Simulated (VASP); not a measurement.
A run of VASP 6.6.1 is set up as follows.

The input INCAR:

```
SYSTEM = LaTiO3
ALGO = Normal ; EDIFF = 1E-6
ENCUT = 520 ; GGA = PE
ISIF = 2 ; ISMEAR = 1
LASPH = .TRUE. ; LCHARG = .FALSE.
LREAL = .FALSE. ; LWAVE = .FALSE.
NBANDS = 28 ; NELM = 80
PREC = Accurate ; SIGMA = 0.15
```

File KPOINTS:

```
k-points
0
G
  6 6 6
  0 0 0
```

The input POSCAR:

```
LaTiO3
1.0
    4.0709153759      0.0000000000      0.0000000000
    0.0000000000      4.0709153759      0.0000000000
    0.0000000000      0.0000000000      4.0709153759
La Ti O
1 1 3
Direct
    0.0000000000      0.0000000000      0.0000000000
    0.5000000000      0.5000000000      0.5000000000
    0.5000000000      0.5000000000      0.0000000000
    0.0000000000      0.5000000000      0.5000000000
    0.5000000000      0.0000000000      0.5000000000
```

Potentials or basis: VASP PAW PBE potentials, release 64 (La, Ti_sv, O).

Launch:

```sh
$ cat potpaw_PBE.64/La/POTCAR potpaw_PBE.64/Ti_sv/POTCAR potpaw_PBE.64/O/POTCAR > POTCAR
$ mpirun -np 1 vasp_std > vasp.out
```

Task: What does it give for the band gap on the k mesh?

Result: None (metal or under the smearing width).

Task: Estimate the pressure.

Result: -13.0 GPa.

Caveat: an odd number of electrons without spin polarisation forces a metal; a magnetic or distorted state may lie lower; semilocal functionals often make such compounds metallic where correlation or magnetic order opens a gap, which also shifts bond lengths. Spin-orbit coupling is left out, which matters for the levels of La.

Run time: the PBE single point behind this (5 atoms in its input) needed 26 s of wall time on one MPI rank of Intel Xeon 6975P-C (Granite Rapids). The host was shared, so the time is rough.
